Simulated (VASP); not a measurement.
# Pb2Au (I4/mcm) in VASP: a series of runs

The runs below take Pb2Au through single point, with PBEsol.

Everything below comes from runs of VASP 6.6.1. Logs are shortened: lines on timing, memory, paths and dates and some standing lists are left out, and cuts for length are marked.

### Step 1. The cell of the first run

The structure is tetragonal, space group I4/mcm (No. 140). The conventional cell has a = 6.986 Å, b = 6.986 Å, c = 5.484 Å, α = 90.00°, β = 90.00°, γ = 90.00°. Pb (site symmetry m2m) has 4 Au at 2.97 Å and 11 Pb at 3.09 to 3.73 Å within 3.9 Å. Au (site symmetry 422) has 2 Au at 2.74 Å and 8 Pb at 2.97 Å within 3.6 Å.

### Step 2. Single point, PBEsol (22.31 Å³/atom)

The input, INCAR:

```
SYSTEM = Pb2Au
ALGO = Fast
EDIFF = 1E-6
ENCUT = 520
GGA = PS
ISIF = 2
ISMEAR = 0
LASPH = .TRUE.
LCHARG = .FALSE.
LREAL = .FALSE.
LWAVE = .FALSE.
NBANDS = 48
NELM = 100
PREC = Accurate
SIGMA = 0.1
```

The input, KPOINTS:

```
k-points
0
G
  8 8 8
  0 0 0
```

The input, POSCAR:

```
Pb2Au
1.0
   -3.4932148535      3.4932148535      2.7418536255
    3.4932148535     -3.4932148535      2.7418536255
    3.4932148535      3.4932148535     -2.7418536255
Pb Au
4 2
Direct
    0.1562857485      0.6562857485      0.8125714971
    0.6562857485      0.8437142515      0.5000000000
    0.8437142515      0.3437142515      0.1874285029
    0.3437142515      0.1562857485      0.5000000000
    0.7500000000      0.7500000000      0.0000000000
    0.2500000000      0.2500000000      0.0000000000
```

Potentials or basis: VASP PAW PBE potentials, release 64 (Pb_d, Au).

Command:

```console
cat potpaw_PBE.64/Pb_d/POTCAR potpaw_PBE.64/Au/POTCAR > POTCAR
mpirun -np 1 vasp_std > vasp.out
```

OUTCAR:

```text
SYSTEM = Pb2Au
   EDIFF = 1E-6
   ENCUT = 520
   GGA = PS
   ISIF = 2
   ISMEAR = 0
   LASPH = .TRUE.
   LREAL = .FALSE.
   NELM = 100
   PREC = Accurate

 ion  position               nearest neighbor table
   1  0.156  0.656  0.813-   5 2.97   6 2.97   5 2.97   6 2.97   3 3.09   3 3.31   3 3.31   2 3.51
                             4 3.51   4 3.51   2 3.51   2 3.73   4 3.73   4 3.73   2 3.73
   2  0.656  0.844  0.500-   6 2.97   5 2.97   5 2.97   6 2.97   4 3.09   4 3.31   4 3.31   1 3.51
                             3 3.51   1 3.51   3 3.51   1 3.73   3 3.73   3 3.73   1 3.73
   3  0.844  0.344  0.187-   5 2.97   6 2.97   5 2.97   6 2.97   1 3.09   1 3.31   1 3.31   4 3.51
                             2 3.51   2 3.51   4 3.51   4 3.73   2 3.73   4 3.73   2 3.73
   4  0.344  0.156  0.500-   5 2.97   6 2.97   6 2.97   5 2.97   2 3.09   2 3.31   2 3.31   1 3.51
                             3 3.51   1 3.51   3 3.51   1 3.73   3 3.73   1 3.73   3 3.73
   5  0.750  0.750  0.000-   6 2.74   6 2.74   1 2.97   3 2.97   1 2.97   3 2.97   2 2.97   4 2.97
                             4 2.97   2 2.97
   6  0.250  0.250  0.000-   5 2.74   5 2.74   1 2.97   3 2.97   1 2.97   3 2.97   4 2.97   4 2.97
                             2 2.97   2 2.97

  LATTYP: Found a body centered tetragonal cell.
 ALAT       =     6.9864297070
 C/A-ratio  =     0.7849083840

  Lattice vectors:

 A1 = (  -3.4932148535,   3.4932148535,   2.7418536255)
 A2 = (   3.4932148535,  -3.4932148535,   2.7418536255)
 A3 = (   3.4932148535,   3.4932148535,  -2.7418536255)

Analysis of symmetry for initial positions (statically):
=====================================================================
 Subroutine PRICEL returns:
 Original cell was already a primitive cell.

 Routine SETGRP: Setting up the symmetry group for a
 body centered tetragonal supercell.

 Subroutine GETGRP returns: Found 16 space group operations
 (whereof  8 operations were pure point group operations)
 out of a pool of 16 trial point group operations.

The static configuration has the point symmetry C_4h.
 The point group associated with its full space group is D_4h.

Analysis of symmetry for dynamics (positions and initial velocities):
=====================================================================
 Subroutine PRICEL returns:
 Original cell was already a primitive cell.

 Routine SETGRP: Setting up the symmetry group for a
 body centered tetragonal supercell.

 Subroutine GETGRP returns: Found 16 space group operations
 (whereof  8 operations were pure point group operations)
 out of a pool of 16 trial point group operations.

The dynamic configuration has the point symmetry C_4h.
 The point group associated with its full space group is D_4h.

 Subroutine INISYM returns: Found 16 space group operations
 (whereof  8 operations are pure point group operations),
 and found     1 'primitive' translations

----------------------------------------------------------------------------------------

                                     Primitive cell

  volume of cell :     133.8304

  direct lattice vectors                    reciprocal lattice vectors
    -3.493214854  3.493214854  2.741853626     0.000000000  0.143134626  0.182358385
     3.493214854 -3.493214854  2.741853626     0.143134626  0.000000000  0.182358385
     3.493214854  3.493214854 -2.741853626     0.143134626  0.143134626  0.000000000

  length of vectors
     5.650031976  5.650031976  5.650031976     0.231823428  0.231823428  0.202422929

  position of ions in fractional coordinates (direct lattice)
     0.156285748  0.656285748  0.812571497
     0.656285748  0.843714252  0.500000000
     0.843714252  0.343714252  0.187428503
     0.343714252  0.156285748  0.500000000
     0.750000000  0.750000000  0.000000000
     0.250000000  0.250000000  0.000000000

  ion indices of the primitive-cell ions
   primitive index   ion index
                 1           1
                 2           2
                 3           3
                 4           4
                 5           5
                 6           6

----------------------------------------------------------------------------------------

 KPOINTS: k-points

Automatic generation of k-mesh.
 Grid dimensions read from file:
 generate k-points for:    8    8    8

 Generating k-lattice:

  Cartesian coordinates                     Fractional coordinates (reciprocal lattice)
     0.000000000  0.017891828  0.022794798     0.125000000  0.000000000  0.000000000
     0.017891828  0.000000000  0.022794798     0.000000000  0.125000000  0.000000000
     0.017891828  0.017891828  0.000000000     0.000000000  0.000000000  0.125000000

  Length of vectors
     0.028977928  0.028977928  0.025302866

  Shift w.r.t. Gamma in fractional coordinates (k-lattice)
     0.000000000  0.000000000  0.000000000

 Subroutine IBZKPT returns following result:
 ===========================================

 Found     59 irreducible k-points:

 Following reciprocal coordinates:
            Coordinates               Weight
  0.000000  0.000000  0.000000      1.000000
  0.125000 -0.000000  0.000000      8.000000
  0.250000 -0.000000  0.000000      8.000000
  0.375000 -0.000000  0.000000      8.000000
  0.500000 -0.000000  0.000000      4.000000
  0.125000  0.125000  0.000000      8.000000
[... 16 lines left out ...]
  0.250000  0.125000  0.125000     16.000000
  0.375000  0.125000  0.125000      8.000000
 [... further k-points ...]
   k-points           NKPTS =     59   k-points in BZ     NKDIM =     59   number of bands    NBANDS=     48
   number of dos      NEDOS =    301   number of ions     NIONS =      6
   total plane-waves  NPLWV =  74088
   dimension x,y,z NGX =    42 NGY =   42 NGZ =   42
   dimension x,y,z NGXF=    84 NGYF=   84 NGZF=   84
   ions per type =               4   2
   NGX,Y,Z   is equivalent  to a cutoff of  12.36, 12.36, 12.36 a.u.
   NGXF,Y,Z  is equivalent  to a cutoff of  24.72, 24.72, 24.72 a.u.
 SYSTEM =  Pb2Au
   PREC   = accura    normal or accurate (medium, high low for compatibility)
   ISTART =      0    job   : 0-new  1-cont  2-samecut
   ICHARG =      2    charge: 1-file 2-atom 10-const
   ISPIN  =      1    spin polarized calculation?
   LNONCOLLINEAR =      F non collinear calculations
   LSORBIT =      F    spin-orbit coupling
   LASPH  =      T    aspherical Exc in radial PAW
   ENCUT  =  520.0 eV  38.22 Ry    6.18 a.u.  10.51 10.51 10.51*2*pi/ulx,y,z
   NELM   =    100;   NELMIN=  2; NELMDL= -5     # of ELM steps
   EDIFF  = 0.1E-05   stopping-criterion for ELM
   LREAL  =      F    real-space projection
   EDIFFG = 0.1E-04   stopping-criterion for IOM
   NSW    =      0    number of steps for IOM
   IBRION =     -1    ionic relax: 0-MD 1-quasi-New 2-CG
   NFREE  =      0    steps in history (QN), initial steepest desc. (CG)
   ISIF   =      2    stress and relaxation
   ISYM   =      2    0-nonsym 1-usesym 2-fastsym
   POTIM  = 0.5000    time-step for ionic-motion
   TEBEG  =    0.0;   TEEND  =   0.0 temperature during run
   PSTRESS=    0.0 pullay stress
   NELECT =      78.0000    total number of electrons
   NUPDOWN=      -1.0000    fix difference up-down
   EMIN   =  10.00;   EMAX   =-10.00  energy-range for DOS
   EFERMI =   0.00;   METHOD = LEGACY
   ISMEAR =     0;   SIGMA  =   0.10  broadening in eV -4-tet -1-fermi 0-gaus
   EFERMI_NEDOS =   21; number of points for ismear=-14 and -15
   IALGO  =     68    algorithm
   IMIX   =      4    mixing-type and parameters
     AMIX     =   0.40;   BMIX     =  1.00
     AMIX_MAG =   1.60;   BMIX_MAG =  1.00
  volume/ion in A,a.u.               =      22.31       150.52
  Fermi-wavevector in a.u.,A,eV,Ry     =   1.367481  2.584165 25.442966  1.870005
  Thomas-Fermi vector in A             =   2.493530
   LORBIT       =      0    0 simple, 1 ext, 2 COOP (PROOUT), +10 PAW based schemes
   GGA     = PS    functional components
   LHFCALC =     F    Hartree Fock is set to
   AEXX    =    0.0000 exact exchange contribution
   IVDW    =     0    specifies the selected vdW correction
   LEPSILON=     F    determine dielectric tensor
   LRPA    =     F    only Hartree local field effects (RPA)
 non-spin polarized calculation
 RMM-DIIS sequential band-by-band and
 Gauss-broadening in eV      SIGMA  =   0.10
  energy-cutoff  :      520.00
  volume of cell :      133.83
 maximum number of plane-waves:      3632
   NGX = 21   NGY = 21   NGZ = 21

 number of electron      77.9999997 magnetization

 Free energy of the ion-electron system (eV)
  ---------------------------------------------------
  ext. energy  EPLUGINS =         0.00000000
  ---------------------------------------------------
  free energy    TOTEN  =       -23.70349907 eV

  energy without entropy =      -23.69441155  energy(sigma->0) =      -23.69895531

 E-fermi :   9.5625     XC(G=0): -11.6917

 val. band max:        9.5465952874   @ k =  -0.1250   0.3750   0.1250
 cond. band min:       9.5830904347   @ k =  -0.3750   0.5000   0.1250
 fundamental gap:      0.0364951473
 Fermi energy:         9.5624559242

 k-point     1 :       0.0000    0.0000    0.0000
  band No.  band energies     occupation
      1      -7.6269      2.00000
      2      -7.5919      2.00000
      3      -7.5517      2.00000
      4      -7.5517      2.00000
      5      -7.5391      2.00000
      6      -7.4921      2.00000
[... 40 lines left out ...]
     47      13.6293      0.00000
     48      17.3986      0.00000

 k-point     2 :       0.1250   -0.0000    0.0000
  band No.  band energies     occupation
      1      -7.6088      2.00000
      2      -7.6072      2.00000
      3      -7.5772      2.00000
      4      -7.5443      2.00000
      5      -7.5374      2.00000
      6      -7.5283      2.00000
[... 40 lines left out ...]
     47      14.7654      0.00000
     48      16.4261      0.00000

 k-point     3 :       0.2500   -0.0000    0.0000
  band No.  band energies     occupation
      1      -7.6218      2.00000
      2      -7.6193      2.00000
      3      -7.5809      2.00000
      4      -7.5554      2.00000
      5      -7.5279      2.00000
      6      -7.5143      2.00000
[... 1060 lines left out ...]
     47      14.3855      0.00000
     48      15.1538      0.00000

 k-point    24 :       0.3750    0.1250    0.1250
  band No.  band energies     occupation
      1      -7.6134      2.00000
      2      -7.6133      2.00000
      3      -7.5908      2.00000
      4      -7.5908      2.00000
      5      -7.5307      2.00000
      6      -7.5307      2.00000
[... 40 lines left out ...]
     47      14.1940      0.00000
     48      14.1940      0.00000

 [... further k-points ...]

------------------------ aborting loop because EDIFF is reached ----------------------------------------

  FORCE on cell =-STRESS in cart. coord.  units (eV):
  Direction    XX          YY          ZZ          XY          YZ          ZX
  --------------------------------------------------------------------------------------
  -------------------------------------------------------------------------------------
  Total       10.1162365     10.1162365     10.1231244      0.0000000      0.0000000      0.0000000
  in kB      121.1085213    121.1085213    121.1909808      0.0000000      0.0000000      0.0000000
  external PRESSURE =     121.1360078 kB  Pullay stress =       0.0000000 kB

 VOLUME and BASIS-vectors are now :
 -----------------------------------------------------------------------------
  energy-cutoff  :      520.00
  volume of cell :      133.83
      direct lattice vectors                 reciprocal lattice vectors
    -3.493214854  3.493214854  2.741853626     0.000000000  0.143134626  0.182358385
     3.493214854 -3.493214854  2.741853626     0.143134626  0.000000000  0.182358385
     3.493214854  3.493214854 -2.741853626     0.143134626  0.143134626  0.000000000

 POSITION                                       TOTAL-FORCE (eV/Angst)
 -----------------------------------------------------------------------------------
      4.58509      1.09188     -0.00000         0.003030      0.003030     -0.000000
      2.40134      1.09188      2.74185        -0.003030      0.003030     -0.000000
     -1.09188      2.40134      2.74185        -0.003030     -0.003030      0.000000
      1.09188      2.40134      0.00000         0.003030     -0.003030     -0.000000
      0.00000      0.00000      4.11278        -0.000000      0.000000     -0.000000
      0.00000      0.00000      1.37093         0.000000     -0.000000     -0.000000
 -----------------------------------------------------------------------------------
    total drift:                               -0.000000     -0.000000      0.000000

  FREE ENERGIE OF THE ION-ELECTRON SYSTEM (eV)
  ---------------------------------------------------
  free  energy   TOTEN  =       -23.7034990718 eV

  energy  without entropy=      -23.6944115455  energy(sigma->0) =      -23.69895531
```

It took 8.9 min on 1 thread of Intel Xeon 8259CL, shared host; peak memory 0.42 GiB.

Results:

```
Free energy            : -23.7035 eV
Pressure               : 12.1 GPa
Largest force          : 0.004 eV/Å
Band gap on the k mesh : zero (bands 39 and 40 overlap by 3.32 eV)
```

Forces on the atoms (eV/Å):
```
Pb   0.003  0.003  0.000
Pb  -0.003  0.003  0.000
Pb  -0.003 -0.003  0.000
Pb   0.003 -0.003  0.000
Au   0.000  0.000  0.000
Au   0.000  0.000  0.000
```

Caveat: the cell stands under pressure; the PAW data sets were made with another functional, which shifts forces and pressure a little; spin-orbit coupling is left out, which moves the levels of the heavy elements.

### Step 3. Single point, PBEsol (23.07 Å³/atom)

This run uses another cell than the first one, of 23.07 Å³/atom.

The input, INCAR:

```
PREC = Accurate ; ENCUT = 520
EDIFF = 1E-7 ; ISMEAR = 0
SIGMA = 0.1 ; LREAL = F
LASPH = T ; NELM = 60
ALGO = Fast ; ISIF = 2
LWAVE = F ; LCHARG = T
GGA = PS ; LELF = T
LVHAR = T ; NBANDS = 48
```

The input, KPOINTS:

```
Automatic mesh
0
Gamma
  8 8 8
```

The input, POSCAR:

```
Pb2Au
1.0
   -3.5388537934      3.5388537934      2.7626657405
    3.5388537934     -3.5388537934      2.7626657405
    3.5388537934      3.5388537934     -2.7626657405
Pb Au
4 2
Direct
    0.1568558182      0.6568558182      0.8137116365
    0.6568558182      0.8431441818      0.5000000000
    0.8431441818      0.3431441818      0.1862883635
    0.3431441818      0.1568558182      0.5000000000
    0.7500000000      0.7500000000      0.0000000000
    0.2500000000      0.2500000000      0.0000000000
```

Potentials or basis: VASP PAW PBE potentials, release 64 (Pb_d, Au).

Command:

```console
cat potpaw_PBE.64/Pb_d/POTCAR potpaw_PBE.64/Au/POTCAR > POTCAR
mpirun -np 1 vasp_std > vasp.out
```

Run time: 14 min. Hardware: 1 thread of Intel Xeon 8259CL, shared host; peak memory 0.49 GiB.

The run converged. Its results:

| Property | Result |
| --- | --- |
| Free energy | -23.9928 eV |
| Pressure | 8.1 GPa |
| Largest force | 0.003 eV/Å |
| Band gap on the k mesh | zero (bands 39 and 40 overlap by 3.22 eV) |

Forces in eV/Å, atoms in the order of the input:
```
Pb  -0.002 -0.002  0.000
Pb   0.002 -0.002  0.000
Pb   0.002  0.002  0.000
Pb  -0.002  0.002  0.000
Au   0.000  0.000  0.000
Au   0.000  0.000  0.000
```

Stress tensor (GPa, compression positive):
```
8.08 0.00 0.00
0.00 8.08 0.00
0.00 0.00 8.21
```

Levels at points of the mesh, in eV from the Fermi level:
```tsv
k point	band 35	band 36	band 37	band 38	band 39	band 40	band 41	band 42	band 43	band 44
(0.00, 0.00, 0.00)	-3.32	-1.81	-1.81	-1.74	-1.52	-1.52	-1.18	-0.11	1.56	2.27
(0.50, 0.00, 0.00)	-3.63	-3.63	-1.29	-1.29	0.50	0.50	1.86	1.86	3.63	3.63
(0.50, 0.50, 0.00)	-3.25	-2.25	-2.21	-2.09	-0.99	-0.45	1.65	3.09	3.70	3.82
(0.50, 0.50, 0.50)	-3.64	-1.61	-0.82	0.98	1.70	1.70	2.29	2.29	2.32	3.48
```

Caveat: the cell stands under pressure; the PAW data sets were made with another functional, which shifts forces and pressure a little; spin-orbit coupling is left out, which moves the levels of the heavy elements.

### Step 4. Single point, PBEsol (23.83 Å³/atom)

This run uses another cell than the first one, of 23.83 Å³/atom.

The input, INCAR:

```
ALGO     = Fast           # electronic algorithm
EDIFF    = 1E-6           # SCF threshold, eV
ENCUT    = 520            # plane-wave cutoff, eV
GGA      = PS             # functional
ISIF     = 2              # what is computed and relaxed
ISMEAR   = 0              # smearing method
LASPH    = T              # aspherical terms in the spheres
LCHARG   = T              # write CHGCAR
LELF     = T              # ELF
LREAL    = F              # projectors in reciprocal space
LVHAR    = T            
LWAVE    = F              # write WAVECAR
NBANDS   = 48             # bands
NELM     = 60             # most SCF steps
PREC     = Accurate       # precision mode
SIGMA    = 0.1            # smearing width, eV
```

The input, KPOINTS:

```
k-points
0
Gamma
  8 8 8
```

The input, POSCAR:

```
Pb2Au
1.0
   -3.5811235776      3.5811235776      2.7867719342
    3.5811235776     -3.5811235776      2.7867719342
    3.5811235776      3.5811235776     -2.7867719342
Pb Au
4 2
Direct
    0.1574450475      0.6574450475      0.8148900950
    0.6574450475      0.8425549525      0.5000000000
    0.8425549525      0.3425549525      0.1851099050
    0.3425549525      0.1574450475      0.5000000000
    0.7500000000      0.7500000000      0.0000000000
    0.2500000000      0.2500000000      0.0000000000
```

Command:

```console
cat potpaw_PBE.64/Pb_d/POTCAR potpaw_PBE.64/Au/POTCAR > POTCAR
mpirun -np 1 vasp_std > vasp.out
```

It took 11 min on 1 thread of Intel Xeon 8259CL, shared host; peak memory 0.5 GiB.

It converged, with:

- Free energy: -24.1792 eV
- Pressure: 4.9 GPa
- Largest force: 0.003 eV/Å
- Band gap on the k mesh: zero (bands 39 and 40 overlap by 3.12 eV)

Forces in eV/Å, atoms in the order of the input:
```
Pb  -0.002 -0.002  0.000
Pb   0.002 -0.002  0.000
Pb   0.002  0.002  0.000
Pb  -0.002  0.002  0.000
Au   0.000  0.000  0.000
Au   0.000  0.000  0.000
```

Stress tensor (GPa, compression positive):
```
4.84 0.00 0.00
0.00 4.84 0.00
0.00 0.00 4.94
```

Levels at points of the mesh, in eV from the Fermi level:
```csv
k point,band 36,band 37,band 38,band 39,band 40,band 41,band 42,band 43
"(0.00, 0.00, 0.00)",-1.72,-1.72,-1.62,-1.50,-1.50,-1.13,-0.05,1.49
"(0.50, 0.00, 0.00)",-3.54,-1.28,-1.28,0.46,0.46,1.82,1.82,3.58
"(0.50, 0.50, 0.00)",-2.16,-2.14,-2.09,-0.96,-0.46,1.60,3.04,3.64
"(0.50, 0.50, 0.50)",-1.57,-0.83,1.02,1.62,1.62,2.23,2.31,2.31
```

Caveat: the cell stands under pressure; the PAW data sets were made with another functional, which shifts forces and pressure a little; spin-orbit coupling is left out, which moves the levels of the heavy elements.

### Step 5. The runs side by side

| cell | further INCAR settings | gap on the mesh (eV) | pressure (GPa) |
| --- | --- | --- | --- |
| a = 5.650 Å, angles 103.6, 103.6, 121.9°, 6 atoms, atomic positions A | ALGO = Fast; EDIFF = 1e-06; NBANDS = 48 | none | 12.1 |
| a = 5.717 Å, angles 103.5, 103.5, 122.2°, 6 atoms, atomic positions B | ALGO = Fast; EDIFF = 1e-07; NBANDS = 48 | none | 8.1 |
| a = 5.781 Å, angles 103.4, 103.4, 122.4°, 6 atoms, atomic positions C | ALGO = Fast; EDIFF = 1e-06; NBANDS = 48 | none | 4.9 |

Alike in all rows: task single point; level PBEsol; potentials or basis VASP PAW PBE potentials, release 64 (Pb_d, Au); no spin polarisation; k mesh 8 × 8 × 8; cutoff (eV) 520; smearing gaussian 0.1 eV.

Caveats: the cell stands under pressure; the PAW data sets were made with another functional, which shifts forces and pressure a little; spin-orbit coupling is left out, which moves the levels of the heavy elements.

Total energies depend on the potentials used, so only differences within one code and one set of settings carry meaning.

The gap in the log of VASP goes by the Fermi energy; the results here count the filled bands.